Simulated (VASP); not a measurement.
# Rb2Pd (Fm-3m) in VASP: single point with r2SCAN

Aim: the single point of Rb2Pd with r2SCAN.

Program: VASP 6.6.1. These are calculated values, not measurements. Logs are shortened: lines on timing, memory, paths and dates and some standing lists are left out, and cuts for length are marked.

**1. Starting point**

It takes space group Fm-3m (No. 225, cubic). The conventional cell has a = 8.246 Å, b = 8.246 Å, c = 8.246 Å, α = 90.00°, β = 90.00°, γ = 90.00°. Rb (site symmetry -43m) is surrounded by 4 Pd at 3.57 Å. Pd (site symmetry m-3m) has 8 Rb at 3.57 Å as nearest neighbours.

The cell comes from a database or a generator and needn't be the stable form of this composition.

**2. Single point, r2SCAN**

POSCAR reads:

```
Rb2Pd
1.0
    0.0000000000      4.1232200000      4.1232200000
    4.1232200000      0.0000000000      4.1232200000
    4.1232200000      4.1232200000      0.0000000000
Rb Pd
2 1
Direct
    0.2500000000      0.2500000000      0.2500000000
    0.7500000000      0.7500000000      0.7500000000
    0.0000000000      0.0000000000      0.0000000000
```

INCAR.step1 reads:

```
SYSTEM = Rb2Pd
ALGO     = Normal         ! electronic algorithm
EDIFF    = 1E-4           ! SCF threshold, eV
ENCUT    = 520            ! plane-wave cutoff, eV
GGA      = PE             ! functional
ISMEAR   = 0              ! smearing method
LASPH    = .True.         ! aspherical terms in the spheres
LCHARG   = .False.        ! write CHGCAR
LREAL    = .False.        ! projectors in reciprocal space
LWAVE    = .True.         ! write WAVECAR
NBANDS   = 21             ! bands
NELM     = 80             ! most SCF steps
PREC     = Accurate       ! precision mode
SIGMA    = 0.05           ! smearing width, eV
```

INCAR.step2 reads:

```
SYSTEM = Rb2Pd
ALGO     = Normal         ! electronic algorithm
EDIFF    = 1E-6           ! SCF threshold, eV
ENCUT    = 520            ! plane-wave cutoff, eV
ISIF     = 2              ! what is computed and relaxed
ISMEAR   = 0              ! smearing method
ISTART   = 1            
LASPH    = .True.         ! aspherical terms in the spheres
LCHARG   = .True.         ! write CHGCAR
LELF     = .True.         ! ELF
LMIXTAU  = .True.       
LREAL    = .False.        ! projectors in reciprocal space
LVHAR    = .True.       
LWAVE    = .False.        ! write WAVECAR
METAGGA  = R2SCAN         ! meta-GGA
NBANDS   = 21             ! bands
NELM     = 80             ! most SCF steps
PREC     = Accurate       ! precision mode
SIGMA    = 0.05           ! smearing width, eV
```

KPOINTS reads:

```
k-points
0
Gamma
  5 5 5
  0 0 0
```

Potentials or basis: VASP PAW PBE potentials, release 64 (Rb_sv, Pd).

Command:

```
cat potpaw_PBE.64/Rb_sv/POTCAR potpaw_PBE.64/Pd/POTCAR > POTCAR
cp INCAR.step1 INCAR
mpirun -np 1 vasp_std > vasp.out
cp INCAR.step2 INCAR
mpirun -np 1 vasp_std > vasp.out
```

OUTCAR:

```text
SYSTEM = Rb2Pd
   EDIFF = 1E-6
   ENCUT = 520
   ISIF = 2
   ISMEAR = 0
   ISTART = 1
   LASPH = .True.
   LREAL = .False.
   METAGGA = R2SCAN
   NELM = 80
   PREC = Accurate

 ion  position               nearest neighbor table
   1  0.250  0.250  0.250-   3 3.57   3 3.57   3 3.57   3 3.57   2 4.12   2 4.12   2 4.12   2 4.12
                             2 4.12   2 4.12
   2  0.750  0.750  0.750-   3 3.57   3 3.57   3 3.57   3 3.57   1 4.12   1 4.12   1 4.12   1 4.12
                             1 4.12   1 4.12
   3  0.000  0.000  0.000-   2 3.57   2 3.57   2 3.57   1 3.57   2 3.57   1 3.57   1 3.57   1 3.57

  LATTYP: Found a face centered cubic cell.
 ALAT       =     8.2464400000

  Lattice vectors:

 A1 = (   0.0000000000,   4.1232200000,   4.1232200000)
 A2 = (   4.1232200000,   0.0000000000,   4.1232200000)
 A3 = (   4.1232200000,   4.1232200000,   0.0000000000)

Analysis of symmetry for initial positions (statically):
=====================================================================
 Subroutine PRICEL returns:
 Original cell was already a primitive cell.

 Routine SETGRP: Setting up the symmetry group for a
 face centered cubic supercell.

 Subroutine GETGRP returns: Found 48 space group operations
 (whereof 48 operations were pure point group operations)
 out of a pool of 48 trial point group operations.

The static configuration has the point symmetry O_h .

Analysis of symmetry for dynamics (positions and initial velocities):
=====================================================================
 Subroutine PRICEL returns:
 Original cell was already a primitive cell.

 Routine SETGRP: Setting up the symmetry group for a
 face centered cubic supercell.

 Subroutine GETGRP returns: Found 48 space group operations
 (whereof 48 operations were pure point group operations)
 out of a pool of 48 trial point group operations.

The dynamic configuration has the point symmetry O_h .

 Subroutine INISYM returns: Found 48 space group operations
 (whereof 48 operations are pure point group operations),
 and found     1 'primitive' translations

----------------------------------------------------------------------------------------

                                     Primitive cell

  volume of cell :     140.1973

  direct lattice vectors                    reciprocal lattice vectors
     0.000000000  4.123220000  4.123220000    -0.121264449  0.121264449  0.121264449
     4.123220000  0.000000000  4.123220000     0.121264449 -0.121264449  0.121264449
     4.123220000  4.123220000  0.000000000     0.121264449  0.121264449 -0.121264449

  length of vectors
     5.831113645  5.831113645  5.831113645     0.210036186  0.210036186  0.210036186

  position of ions in fractional coordinates (direct lattice)
     0.250000000  0.250000000  0.250000000
     0.750000000  0.750000000  0.750000000
     0.000000000  0.000000000  0.000000000

  ion indices of the primitive-cell ions
   primitive index   ion index
                 1           1
                 2           2
                 3           3

----------------------------------------------------------------------------------------

 KPOINTS: k-points

Automatic generation of k-mesh.
 Grid dimensions read from file:
 generate k-points for:    5    5    5

 Generating k-lattice:

  Cartesian coordinates                     Fractional coordinates (reciprocal lattice)
    -0.024252890  0.024252890  0.024252890     0.200000000  0.000000000  0.000000000
     0.024252890 -0.024252890  0.024252890     0.000000000  0.200000000  0.000000000
     0.024252890  0.024252890 -0.024252890     0.000000000  0.000000000  0.200000000

  Length of vectors
     0.042007237  0.042007237  0.042007237

  Shift w.r.t. Gamma in fractional coordinates (k-lattice)
     0.000000000  0.000000000  0.000000000

 Subroutine IBZKPT returns following result:
 ===========================================

 Found     10 irreducible k-points:

 Following reciprocal coordinates:
            Coordinates               Weight
  0.000000  0.000000  0.000000      1.000000
  0.200000  0.000000  0.000000      8.000000
  0.400000  0.000000  0.000000      8.000000
  0.200000  0.200000  0.000000      6.000000
  0.400000  0.200000  0.000000     24.000000
 -0.400000  0.200000  0.000000     24.000000
 -0.200000  0.200000  0.000000     12.000000
  0.400000  0.400000  0.000000      6.000000
 -0.400000  0.400000  0.000000     12.000000
 -0.400000  0.400000  0.200000     24.000000
   k-points           NKPTS =     10   k-points in BZ     NKDIM =     10   number of bands    NBANDS=     21
   number of dos      NEDOS =    301   number of ions     NIONS =      3
   total plane-waves  NPLWV = 110592
   dimension x,y,z NGX =    48 NGY =   48 NGZ =   48
   dimension x,y,z NGXF=    96 NGYF=   96 NGZF=   96
   ions per type =               2   1
   NGX,Y,Z   is equivalent  to a cutoff of  13.68, 13.68, 13.68 a.u.
   NGXF,Y,Z  is equivalent  to a cutoff of  27.37, 27.37, 27.37 a.u.
 SYSTEM =  Rb2Pd
   PREC   = accura    normal or accurate (medium, high low for compatibility)
   ISTART =      1    job   : 0-new  1-cont  2-samecut
   ICHARG =      0    charge: 1-file 2-atom 10-const
   ISPIN  =      1    spin polarized calculation?
   LNONCOLLINEAR =      F non collinear calculations
   LSORBIT =      F    spin-orbit coupling
   LASPH  =      T    aspherical Exc in radial PAW
   ENCUT  =  520.0 eV  38.22 Ry    6.18 a.u.  10.84 10.84 10.84*2*pi/ulx,y,z
   NELM   =     80;   NELMIN=  2; NELMDL=  0     # of ELM steps
   EDIFF  = 0.1E-05   stopping-criterion for ELM
   LREAL  =      F    real-space projection
   EDIFFG = 0.1E-04   stopping-criterion for IOM
   NSW    =      0    number of steps for IOM
   IBRION =     -1    ionic relax: 0-MD 1-quasi-New 2-CG
   NFREE  =      0    steps in history (QN), initial steepest desc. (CG)
   ISIF   =      2    stress and relaxation
   ISYM   =      2    0-nonsym 1-usesym 2-fastsym
   POTIM  = 0.5000    time-step for ionic-motion
   TEBEG  =    0.0;   TEEND  =   0.0 temperature during run
   PSTRESS=    0.0 pullay stress
   NELECT =      28.0000    total number of electrons
   NUPDOWN=      -1.0000    fix difference up-down
   EMIN   =  10.00;   EMAX   =-10.00  energy-range for DOS
   EFERMI =   0.00;   METHOD = LEGACY
   ISMEAR =     0;   SIGMA  =   0.05  broadening in eV -4-tet -1-fermi 0-gaus
   EFERMI_NEDOS =   21; number of points for ismear=-14 and -15
   IALGO  =     38    algorithm
   IMIX   =      4    mixing-type and parameters
     AMIX     =   0.40;   BMIX     =  1.00
     AMIX_MAG =   1.60;   BMIX_MAG =  1.00
  volume/ion in A,a.u.               =      46.73       315.37
  Fermi-wavevector in a.u.,A,eV,Ry     =   0.956932  1.808339 12.459107  0.915719
  Thomas-Fermi vector in A             =   2.085904
   LORBIT       =      0    0 simple, 1 ext, 2 COOP (PROOUT), +10 PAW based schemes
   METAGGA = R2SCAN    functional components
   LHFCALC =     F    Hartree Fock is set to
   AEXX    =    0.0000 exact exchange contribution
   IVDW    =     0    specifies the selected vdW correction
   LEPSILON=     F    determine dielectric tensor
   LRPA    =     F    only Hartree local field effects (RPA)
 non-spin polarized calculation
 Gauss-broadening in eV      SIGMA  =   0.05
  energy-cutoff  :      520.00
  volume of cell :      140.20
 maximum number of plane-waves:      3792
 NGX is ok and might be reduce to    48
   NGX = 21   NGY = 21   NGZ = 21

 number of electron      27.9999999 magnetization

 Free energy of the ion-electron system (eV)
  ---------------------------------------------------
  ext. energy  EPLUGINS =         0.00000000
  ---------------------------------------------------
  free energy    TOTEN  =       -50.44504159 eV

  energy without entropy =      -50.44504159  energy(sigma->0) =      -50.44504159

 E-fermi :   0.7460     XC(G=0):  -7.3492

 val. band max:        0.5131863080   @ k =  -0.4000   0.4000   0.0000
 cond. band min:       1.7353105373   @ k =   0.4000   0.0000   0.0000
 fundamental gap:      1.2221242293
 Fermi energy:         0.7459934807

 k-point     1 :       0.0000    0.0000    0.0000
  band No.  band energies     occupation
      1     -27.9840      2.00000
      2     -27.9274      2.00000
      3     -11.6476      2.00000
      4     -11.6476      2.00000
      5     -11.6476      2.00000
      6     -11.4040      2.00000
[... 13 lines left out ...]
     20       5.1966      0.00000
     21       8.5469      0.00000

 k-point     2 :       0.2000    0.0000    0.0000
  band No.  band energies     occupation
      1     -27.9784      2.00000
      2     -27.9327      2.00000
      3     -11.6307      2.00000
      4     -11.6263      2.00000
      5     -11.6263      2.00000
      6     -11.4395      2.00000
[... 13 lines left out ...]
     20       6.2227      0.00000
     21       7.1583      0.00000

 k-point     3 :       0.4000    0.0000    0.0000
  band No.  band energies     occupation
      1     -27.9640      2.00000
      2     -27.9466      2.00000
      3     -11.5849      2.00000
      4     -11.5689      2.00000
      5     -11.5689      2.00000
      6     -11.5148      2.00000
[... 13 lines left out ...]
     20       5.7364      0.00000
     21       6.1886      0.00000
[... 121 lines left out ...]
 k-point     9 :      -0.4000    0.4000    0.0000
  band No.  band energies     occupation
      1     -27.9608      2.00000
      2     -27.9493      2.00000
      3     -11.7410      2.00000
      4     -11.6701      2.00000
      5     -11.6639      2.00000
      6     -11.4049      2.00000
[... 13 lines left out ...]
     20       5.7197      0.00000
     21       6.2229      0.00000

 k-point    10 :      -0.4000    0.4000    0.2000
  band No.  band energies     occupation
      1     -27.9598      2.00000
      2     -27.9505      2.00000
      3     -11.7096      2.00000
      4     -11.6982      2.00000
      5     -11.5810      2.00000
      6     -11.4913      2.00000
[... 13 lines left out ...]
     20       5.9065      0.00000
     21       6.1597      0.00000

------------------------ aborting loop because EDIFF is reached ----------------------------------------

  FORCE on cell =-STRESS in cart. coord.  units (eV):
  Direction    XX          YY          ZZ          XY          YZ          ZX
  --------------------------------------------------------------------------------------
  -------------------------------------------------------------------------------------
  Total       -0.4474779     -0.4474779     -0.4474779     -0.0000000     -0.0000000      0.0000000
  in kB       -5.1137875     -5.1137875     -5.1137875     -0.0000000     -0.0000000      0.0000000
  external PRESSURE =      -5.1137875 kB  Pullay stress =       0.0000000 kB

 VOLUME and BASIS-vectors are now :
 -----------------------------------------------------------------------------
  energy-cutoff  :      520.00
  volume of cell :      140.20
      direct lattice vectors                 reciprocal lattice vectors
     0.000000000  4.123220000  4.123220000    -0.121264449  0.121264449  0.121264449
     4.123220000  0.000000000  4.123220000     0.121264449 -0.121264449  0.121264449
     4.123220000  4.123220000  0.000000000     0.121264449  0.121264449 -0.121264449

 POSITION                                       TOTAL-FORCE (eV/Angst)
 -----------------------------------------------------------------------------------
      2.06161      2.06161      2.06161        -0.000000      0.000000     -0.000000
      6.18483      6.18483      6.18483         0.000000      0.000000      0.000000
      0.00000      0.00000      0.00000         0.000000     -0.000000      0.000000
 -----------------------------------------------------------------------------------
    total drift:                               -0.000000     -0.000000      0.000000

  FREE ENERGIE OF THE ION-ELECTRON SYSTEM (eV)
  ---------------------------------------------------
  free  energy   TOTEN  =       -50.4450415858 eV

  energy  without entropy=      -50.4450415858  energy(sigma->0) =      -50.44504159
```

Run time: 3.6 min. Hardware: 1 thread of Intel Xeon Platinum 8375C at 2.90GHz (Ice Lake), shared host; peak memory 0.35 GiB.

What came out:

```yaml
Free_energy: -50.4450 eV
Pressure: -0.5 GPa
Band_gap_on_the_k_mesh: 1.22 eV, indirect (least direct gap 1.48 eV)
```

Caveat: the PAW data sets were made with another functional, which shifts forces and pressure a little; an odd mesh through Γ misses points on the zone boundary, where band edges often lie.
